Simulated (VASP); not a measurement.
# TaW (Cmmm) in VASP: single point with r2SCAN

Aim: the single point of TaW with r2SCAN.

All numbers are computed with VASP 6.6.1; they aren't measurements. Logs are shortened: lines on timing, memory, paths and dates and some standing lists are left out, and cuts for length are marked.

**1. The cell of the first run**

Symmetry: Cmmm, No. 65, orthorhombic system. Conventional cell: a = 3.163 Å, b = 4.515 Å, c = 4.426 Å, α = 90.00°, β = 90.00°, γ = 90.00°. Within 3.6 Å of Ta (site symmetry mmm) lie 8 W at 2.72 to 3.16 Å and 6 Ta at 2.76 to 3.16 Å. Within 3.6 Å of W (site symmetry mmm) lie 8 Ta at 2.72 to 3.16 Å and 6 W at 2.76 to 3.16 Å.

**2. Single point, r2SCAN (equal strain along all axes, cell held: -2.0 %)**

File POSCAR:

```
TaW
1.0
    3.1625279773      0.0000000000      0.0000000000
    0.0000000000      4.5150005639      0.0000000000
    0.0000000000      0.0000000000      4.4255644226
Ta W
2 2
Direct
    0.0000000000      0.0000000000      0.0000000000
    0.5000000000      0.5000000000      0.0000000000
    0.5000000000      0.0000000000      0.5000000000
    0.0000000000      0.5000000000      0.5000000000
```

File INCAR.step1:

```
ALGO = Normal
EDIFF = 1E-4
ENCUT = 520
GGA = PE
ISMEAR = 0
LASPH = True
LCHARG = False
LREAL = False
LWAVE = True
NBANDS = 33
NELM = 80
PREC = Accurate
SIGMA = 0.1
```

File INCAR.step2:

```
ALGO = Normal
EDIFF = 1E-7
ENCUT = 520
ISIF = 2
ISMEAR = 0
ISTART = 1
LASPH = True
LCHARG = False
LMIXTAU = True
LREAL = False
LWAVE = False
METAGGA = R2SCAN
NBANDS = 33
NELM = 80
PREC = Accurate
SIGMA = 0.1
```

File KPOINTS:

```
k-points
0
Gamma
  14 10 10
```

Potentials or basis: VASP PAW PBE potentials, release 64 (Ta_pv, W_sv).

On the command line:

```sh
cat potpaw_PBE.64/Ta_pv/POTCAR potpaw_PBE.64/W_sv/POTCAR > POTCAR
cp INCAR.step1 INCAR
mpirun -np 1 vasp_std > vasp.out
cp INCAR.step2 INCAR
mpirun -np 1 vasp_std > vasp.out
```

OUTCAR:

```text
EDIFF = 1E-7
   ENCUT = 520
   ISIF = 2
   ISMEAR = 0
   ISTART = 1
   LASPH = True
   LREAL = False
   METAGGA = R2SCAN
   NELM = 80
   PREC = Accurate

 ion  position               nearest neighbor table
   1  0.000  0.000  0.000-   3 2.72   3 2.72   3 2.72   3 2.72   2 2.76   2 2.76   2 2.76   2 2.76
                             4 3.16   4 3.16   4 3.16   4 3.16
   2  0.500  0.500  0.000-   4 2.72   4 2.72   4 2.72   4 2.72   1 2.76   1 2.76   1 2.76   1 2.76
                             3 3.16   3 3.16   3 3.16   3 3.16
   3  0.500  0.000  0.500-   1 2.72   1 2.72   1 2.72   1 2.72   4 2.76   4 2.76   4 2.76   4 2.76
                             2 3.16   2 3.16   2 3.16   2 3.16
   4  0.000  0.500  0.500-   2 2.72   2 2.72   2 2.72   2 2.72   3 2.76   3 2.76   3 2.76   3 2.76
                             1 3.16   1 3.16   1 3.16   1 3.16

  LATTYP: Found a simple orthorhombic cell.
 ALAT       =     3.1625279773
 B/A-ratio  =     1.3993755800
 C/A-ratio  =     1.4276555326

  Lattice vectors:

 A1 = (  -3.1625279773,   0.0000000000,   0.0000000000)
 A2 = (   0.0000000000,   0.0000000000,   4.4255644226)
 A3 = (   0.0000000000,   4.5150005639,   0.0000000000)

Analysis of symmetry for initial positions (statically):
=====================================================================
 Subroutine PRICEL returns following result:

  LATTYP: Found a base centered orthorhombic cell.
 ALAT       =     3.1625279773
 B/A-ratio  =     1.4276555326
 C/A-ratio  =     1.3993755800

  Lattice vectors:

 A1 = (   1.5812639886,  -2.2575002820,   0.0000000000)
 A2 = (   1.5812639886,   2.2575002819,   0.0000000000)
 A3 = (   0.0000000000,   0.0000000000,   4.4255644226)

   2 primitive cells build up your supercell.

 Routine SETGRP: Setting up the symmetry group for a
 simple orthorhombic supercell.

 Subroutine GETGRP returns: Found  8 space group operations
 (whereof  8 operations were pure point group operations)
 out of a pool of  8 trial point group operations.

The static configuration has the point symmetry D_2h.

Analysis of symmetry for dynamics (positions and initial velocities):
=====================================================================
 Subroutine PRICEL returns following result:

  LATTYP: Found a base centered orthorhombic cell.
 ALAT       =     3.1625279773
 B/A-ratio  =     1.4276555326
 C/A-ratio  =     1.3993755800

  Lattice vectors:

 A1 = (   1.5812639886,  -2.2575002820,   0.0000000000)
 A2 = (   1.5812639886,   2.2575002819,   0.0000000000)
 A3 = (   0.0000000000,   0.0000000000,   4.4255644226)

   2 primitive cells build up your supercell.

 Routine SETGRP: Setting up the symmetry group for a
 simple orthorhombic supercell.

 Subroutine GETGRP returns: Found  8 space group operations
 (whereof  8 operations were pure point group operations)
 out of a pool of  8 trial point group operations.

The dynamic configuration has the point symmetry D_2h.

 Subroutine INISYM returns: Found  8 space group operations
 (whereof  8 operations are pure point group operations),
 and found     2 'primitive' translations

----------------------------------------------------------------------------------------

                                     Primitive cell

  volume of cell :      31.5959

  direct lattice vectors                    reciprocal lattice vectors
     1.581263989 -2.257500282  0.000000000     0.316202736 -0.221483915  0.000000000
     1.581263989  2.257500282  0.000000000     0.316202736  0.221483915  0.000000000
     0.000000000  0.000000000  4.425564423     0.000000000  0.000000000  0.225959879

  length of vectors
     2.756211771  2.756211771  4.425564423     0.386056077  0.386056077  0.225959879

  position of ions in fractional coordinates (direct lattice)
     0.000000000  0.000000000  0.000000000
     0.500000000  0.500000000  0.500000000

  ion indices of the primitive-cell ions
   primitive index   ion index
                 1           1
                 2           3

----------------------------------------------------------------------------------------

 KPOINTS: k-points

Automatic generation of k-mesh.
 Grid dimensions read from file:
 generate k-points for:   14   10   10

 Generating k-lattice:

  Cartesian coordinates                     Fractional coordinates (reciprocal lattice)
     0.022585910  0.000000000  0.000000000     0.071428571  0.000000000  0.000000000
     0.000000000  0.022148391  0.000000000     0.000000000  0.100000000  0.000000000
     0.000000000  0.000000000  0.022595988     0.000000000  0.000000000  0.100000000

  Length of vectors
     0.022585910  0.022148391  0.022595988

  Shift w.r.t. Gamma in fractional coordinates (k-lattice)
     0.000000000  0.000000000  0.000000000

 Subroutine IBZKPT returns following result:
 ===========================================

 Found    288 irreducible k-points:

 Following reciprocal coordinates:
            Coordinates               Weight
  0.000000  0.000000  0.000000      1.000000
  0.071429  0.000000  0.000000      2.000000
  0.142857  0.000000  0.000000      2.000000
  0.214286  0.000000  0.000000      2.000000
  0.285714  0.000000  0.000000      2.000000
  0.357143  0.000000  0.000000      2.000000
[... 16 lines left out ...]
  0.428571  0.200000  0.000000      4.000000
  0.500000  0.200000  0.000000      2.000000
 [... further k-points ...]
   k-points           NKPTS =    288   k-points in BZ     NKDIM =    288   number of bands    NBANDS=     33
   number of dos      NEDOS =    301   number of ions     NIONS =      4
   total plane-waves  NPLWV =  31104
   dimension x,y,z NGX =    24 NGY =   36 NGZ =   36
   dimension x,y,z NGXF=    48 NGYF=   72 NGZF=   72
   ions per type =               2   2
   NGX,Y,Z   is equivalent  to a cutoff of  12.62, 13.26, 13.52 a.u.
   NGXF,Y,Z  is equivalent  to a cutoff of  25.23, 26.51, 27.05 a.u.
 SYSTEM =  unknown system
   PREC   = accura    normal or accurate (medium, high low for compatibility)
   ISTART =      1    job   : 0-new  1-cont  2-samecut
   ICHARG =      0    charge: 1-file 2-atom 10-const
   ISPIN  =      1    spin polarized calculation?
   LNONCOLLINEAR =      F non collinear calculations
   LSORBIT =      F    spin-orbit coupling
   LASPH  =      T    aspherical Exc in radial PAW
   ENCUT  =  520.0 eV  38.22 Ry    6.18 a.u.   5.88  8.39  8.23*2*pi/ulx,y,z
   NELM   =     80;   NELMIN=  2; NELMDL=  0     # of ELM steps
   EDIFF  = 0.1E-06   stopping-criterion for ELM
   LREAL  =      F    real-space projection
   EDIFFG = 0.1E-05   stopping-criterion for IOM
   NSW    =      0    number of steps for IOM
   IBRION =     -1    ionic relax: 0-MD 1-quasi-New 2-CG
   NFREE  =      0    steps in history (QN), initial steepest desc. (CG)
   ISIF   =      2    stress and relaxation
   ISYM   =      2    0-nonsym 1-usesym 2-fastsym
   POTIM  = 0.5000    time-step for ionic-motion
   TEBEG  =    0.0;   TEEND  =   0.0 temperature during run
   PSTRESS=    0.0 pullay stress
   NELECT =      50.0000    total number of electrons
   NUPDOWN=      -1.0000    fix difference up-down
   EMIN   =  10.00;   EMAX   =-10.00  energy-range for DOS
   EFERMI =   0.00;   METHOD = LEGACY
   ISMEAR =     0;   SIGMA  =   0.10  broadening in eV -4-tet -1-fermi 0-gaus
   EFERMI_NEDOS =   21; number of points for ismear=-14 and -15
   IALGO  =     38    algorithm
   IMIX   =      4    mixing-type and parameters
     AMIX     =   0.40;   BMIX     =  1.00
     AMIX_MAG =   1.60;   BMIX_MAG =  1.00
  volume/ion in A,a.u.               =      15.80       106.61
  Fermi-wavevector in a.u.,A,eV,Ry     =   1.514181  2.861388 31.194690  2.292745
  Thomas-Fermi vector in A             =   2.623873
   LORBIT       =      0    0 simple, 1 ext, 2 COOP (PROOUT), +10 PAW based schemes
   METAGGA = R2SCAN    functional components
   LHFCALC =     F    Hartree Fock is set to
   AEXX    =    0.0000 exact exchange contribution
   IVDW    =     0    specifies the selected vdW correction
   LEPSILON=     F    determine dielectric tensor
   LRPA    =     F    only Hartree local field effects (RPA)
 non-spin polarized calculation
 Gauss-broadening in eV      SIGMA  =   0.10
  energy-cutoff  :      520.00
  volume of cell :       63.19
 maximum number of plane-waves:      1726
 NGX is ok and might be reduce to    24
   NGX = 11   NGY = 17   NGZ = 17

 number of electron      49.9999998 magnetization

 Free energy of the ion-electron system (eV)
  ---------------------------------------------------
  ext. energy  EPLUGINS =         0.00000000
  ---------------------------------------------------
  free energy    TOTEN  =      -199.87535700 eV

  energy without entropy =     -199.86099904  energy(sigma->0) =     -199.86817802

 E-fermi :   8.5439     XC(G=0): -14.7601

 val. band max:        8.5430963580   @ k =   0.1429   0.5000   0.4000
 cond. band min:       8.5488145438   @ k =   0.0714   0.2000   0.1000
 fundamental gap:      0.0057181858
 Fermi energy:         8.5439453786

 k-point     1 :       0.0000    0.0000    0.0000
  band No.  band energies     occupation
      1     -66.6120      2.00000
      2     -66.4880      2.00000
      3     -30.7636      2.00000
      4     -30.4213      2.00000
      5     -30.3054      2.00000
      6     -30.1443      2.00000
[... 25 lines left out ...]
     32      13.9818      0.00000
     33      14.8614      0.00000

 k-point     2 :       0.0714    0.0000    0.0000
  band No.  band energies     occupation
      1     -66.6099      2.00000
      2     -66.4890      2.00000
      3     -30.7489      2.00000
      4     -30.4126      2.00000
      5     -30.3117      2.00000
      6     -30.1421      2.00000
[... 25 lines left out ...]
     32      13.9195      0.00000
     33      14.4718      0.00000
[... 754 lines left out ...]
     32      13.5784      0.00000
     33      13.6693      0.00000

 k-point    24 :       0.5000    0.2000    0.0000
  band No.  band energies     occupation
      1     -66.5399      2.00000
      2     -66.5399      2.00000
      3     -30.5288      2.00000
      4     -30.5288      2.00000
      5     -30.1682      2.00000
      6     -30.1682      2.00000
[... 25 lines left out ...]
     32      13.4193      0.00000
     33      13.6098      0.00000

 [... further k-points ...]
[... 5 lines left out ...]
  --------------------------------------------------------------------------------------
  -------------------------------------------------------------------------------------
  Total        7.3603001      7.1589803      7.6448268      0.0000000      0.0000000     -0.0000000
  in kB      186.6144423    181.5101419    193.8283877      0.0000000      0.0000000     -0.0000000
  external PRESSURE =     187.3176573 kB  Pullay stress =       0.0000000 kB

 VOLUME and BASIS-vectors are now :
 -----------------------------------------------------------------------------
  energy-cutoff  :      520.00
  volume of cell :       63.19
      direct lattice vectors                 reciprocal lattice vectors
     3.162527977  0.000000000  0.000000000     0.316202736  0.000000000  0.000000000
     0.000000000  4.515000564  0.000000000     0.000000000  0.221483915  0.000000000
     0.000000000  0.000000000  4.425564423     0.000000000  0.000000000  0.225959879

 POSITION                                       TOTAL-FORCE (eV/Angst)
 -----------------------------------------------------------------------------------
      0.00000      0.00000      0.00000        -0.000000      0.000000     -0.000000
      1.58126      2.25750      0.00000        -0.000000     -0.000000     -0.000000
      1.58126      0.00000      2.21278         0.000000      0.000000      0.000000
      0.00000      2.25750      2.21278        -0.000000      0.000000     -0.000000
 -----------------------------------------------------------------------------------
    total drift:                                0.000000     -0.000000     -0.000000

  FREE ENERGIE OF THE ION-ELECTRON SYSTEM (eV)
  ---------------------------------------------------
  free  energy   TOTEN  =      -199.8753570024 eV

  energy  without entropy=     -199.8609990447  energy(sigma->0) =     -199.86817802
```

Run time: 23 min. Hardware: 1 thread of Oxide Virtual Turin-like, shared host; peak memory 0.54 GiB.

Results:

* Free energy: -199.8754 eV
* Pressure: 18.7 GPa
* Band gap on the k mesh: zero (bands 25 and 26 overlap by 3.75 eV)

Levels at points of the mesh, in eV from the Fermi level:
| k point | band 23 | band 24 | band 25 | band 26 | band 27 | band 28 |
| --- | --- | --- | --- | --- | --- | --- |
| (0.00, 0.00, 0.00) | 0.06 | 0.41 | 1.52 | 1.92 | 3.31 | 3.52 |
| (0.50, 0.00, 0.00) | -1.82 | -1.82 | 0.81 | 0.81 | 0.87 | 0.87 |
| (0.00, 0.50, 0.00) | -0.94 | -0.94 | 0.41 | 0.41 | 1.59 | 1.59 |
| (0.50, 0.50, 0.00) | -1.36 | -1.36 | -0.93 | -0.93 | 2.65 | 2.65 |
| (0.00, 0.00, 0.50) | -0.74 | -0.18 | 0.10 | 0.91 | 1.15 | 2.09 |
| (0.50, 0.00, 0.50) | -1.53 | -1.53 | -0.77 | -0.77 | 3.54 | 3.54 |
| (0.00, 0.50, 0.50) | 0.22 | 0.22 | 0.55 | 0.55 | 0.64 | 0.64 |
| (0.50, 0.50, 0.50) | 1.48 | 1.48 | 1.96 | 1.96 | 3.50 | 3.50 |

Caveat: the cell differs from its parent crystal (equal strain along all axes, cell held: -2.0 %); the cell stands under pressure; the PAW data sets were made with another functional, which shifts forces and pressure a little; spin-orbit coupling is left out, which moves the levels of the heavy elements.
